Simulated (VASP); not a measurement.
## LiF: NMR shieldings

What are the shielding tensors of LiF? The cell is of the wurtzite type, one of the forms listed for this formula. The start is a computed cell from the Materials Project.

Calculated with VASP 6.6.1; LDA; plane waves and PAW (F, Li_sv), in the first sound run; inputs show where later runs differ.

Report form: the programs' logs are mostly left out.

## (1) The structure

Symmetry: P6_3mc, No. 186, hexagonal system. The conventional cell has a = 3.061 Å, b = 3.061 Å, c = 4.807 Å, α = 90.00°, β = 90.00°, γ = 120.00°. F has 4 Li at 1.85 to 1.86 Å nearest. Li has 4 F at 1.85 to 1.86 Å nearest. Farther neighbours and most contacts between anions are not listed.

Coordinates:

```
F Li
1.0
     3.06094    0.00000    0.00000
    -1.53047    2.65085    0.00000
     0.00000    0.00000    4.80732
F Li
2 2
Direct
  0.66667 0.33333 0.49384
  0.33333 0.66667 0.99384
  0.66667 0.33333 0.88115
  0.33333 0.66667 0.38115
```

## (2) Ground state

A ground-state run shows first whether the cell has a gap, which the response steps need; its size sets how fine their mesh has to be.

The input, INCAR:

```
SYSTEM = LiF
PREC = Accurate
ENCUT = 650
EDIFF = 1E-07
NELM = 100
ISMEAR = 0
SIGMA = 0.01
LREAL = .FALSE.
ALGO = Normal
GGA = CA
NBANDS = 16
LORBIT = 11
LWAVE = .FALSE.
LCHARG = .FALSE.
KPAR = 4
```

The input, POSCAR:

```
LiF
1.0
    3.0609398175      0.0000000000      0.0000000000
   -1.5304699087      2.6508516414      0.0000000000
    0.0000000000      0.0000000000      4.8073245700
F Li
2 2
Direct
    0.6666666667      0.3333333333      0.4938437400
    0.3333333333      0.6666666667      0.9938437400
    0.6666666667      0.3333333333      0.8811542600
    0.3333333333      0.6666666667      0.3811542600
```

The input, KPOINTS:

```
Automatic mesh
0
Gamma
7 7 4
0 0 0
```

PAW data sets: F and Li_sv (PBE family, release 64).

Command:

```bash
$ mpirun -np 4 vasp_std
```

Run time: 7 s. Hardware: 4 MPI ranks of AMD EPYC 7R43, shared host; peak memory 0.46 GiB; 25 s of CPU time.

The gap is read on the k-mesh alone, so it is an upper bound where the band edges lie off the mesh. The PAW data sets were made with PBE, though LDA sets exist; this is a small mismatch.

A gap read on the k-mesh alone can miss the band edges.

This step gave:

* free energy (TOTEN): -20.86 eV
* Fermi energy: -2.673 eV
* pressure: -3.082 GPa
* gap on the k-mesh: 7.596 eV
* least direct gap on the k-mesh: 7.596 eV

The cell has a gap of 7.60 eV on this mesh and a pressure of -3.1 GPa, which holds the misfit of the given cell and coordinates with this functional, and any error of cutoff, mesh and data sets.

## (3) Shielding tensors

This step: chemical shifts by linear response (GIPAW), LDA; plane waves and PAW (F, Li_sv) (VASP 6.6.1).

LCHIMAG computes the induced currents by linear response. It needs tightly converged orbitals and a cutoff well above the default; LEFG adds the field gradients at no cost.

The input, INCAR:

```
SYSTEM = LiF
PREC = Accurate
ENCUT = 700
EDIFF = 1E-09
NELM = 100
ISMEAR = 0
SIGMA = 0.01
LREAL = .FALSE.
ALGO = Normal
GGA = CA
NBANDS = 16
LWAVE = .FALSE.
LCHARG = .FALSE.
KPAR = 4
LCHIMAG = .TRUE.
LEFG = .TRUE.
DQ = 0.001
ICHIBARE = 1
LNMR_SYM_RED = .TRUE.
```

POSCAR is that of step 2.

KPOINTS is that of step 2.

Potentials, in the order of the species: F and Li_sv (LDA family, release 64).

Command:

```bash
$ mpirun -np 4 vasp_std
```

The job ended after 6 min (4 MPI ranks; peak memory 1.3 GiB; 24 min of CPU time).

Numbers from this step:

| Property | Result |
| --- | --- |
| free energy (TOTEN) | -20.81 eV |
| Fermi energy | -2.554 eV |
| pressure | -3.520 GPa |
| gap on the k-mesh | 7.589 eV |
| least direct gap on the k-mesh | 7.589 eV |

Valence and core; the G = 0 term is that of a spherical sample. NMR shielding, by row:

| atom | isotropic shielding (ppm) | span (ppm) | skew | isotropic shielding without the G = 0 term (ppm) |
| --- | --- | --- | --- | --- |
| F1 | 356.2 | 0.3843 | 0.8829 | 350.8 |
| F2 | 356.2 | 0.3843 | 0.8829 | 350.8 |
| Li3 | 85.14 | 0.899 | -0.9518 | 79.77 |
| Li4 | 85.14 | 0.899 | -0.9518 | 79.77 |

Electric field gradients, by row:

```csv
atom,Vxx (V/Å²),Vyy (V/Å²),Vzz (V/Å²),asymmetry
F1,0.292,0.286,-0.578,0.01
F2,0.292,0.286,-0.578,0.01
Li3,-0.031,-0.026,0.057,0.078
Li4,-0.031,-0.026,0.057,0.078
```

## (4) Outcome

* F, isotropic shielding: 356.2 ppm
* Li, isotropic shielding: 85.1 ppm

What this shows: At LDA the isotropic shieldings are F 356.2 ppm; Li 85.1 ppm. The widest tensor is that of Li3, with a span (largest less smallest principal value) of 0.899 ppm. The largest field gradient is Vzz = -0.578 V/Å² at F1. Shifts were not obtained, since a shift is the shielding of a reference compound, computed alike, less these values. The G = 0 term is the part set by the sample's shape, taken here for a sphere. No finer mesh was run. The cell is of the wurtzite type, one of the forms listed for this formula. The given cell is kept, although it stands at -3.5 GPa at LDA and ENCUT = 700 eV, which holds the mismatch of the given cell with this functional and any basis-set error.

[Lines on the potential files, build, host, timing and source positions are cut from VASP's logs without a mark.]

[Logs are printed without paths, hosts, clocks, repeated set-up lines and the standing remarks that a program may print on its own settings, such as how far it seeks lower states.]

[Hosts, paths, dates, database ids (printed as entryN), source tags and the programs' standing remarks are cut or masked in the printed files.]
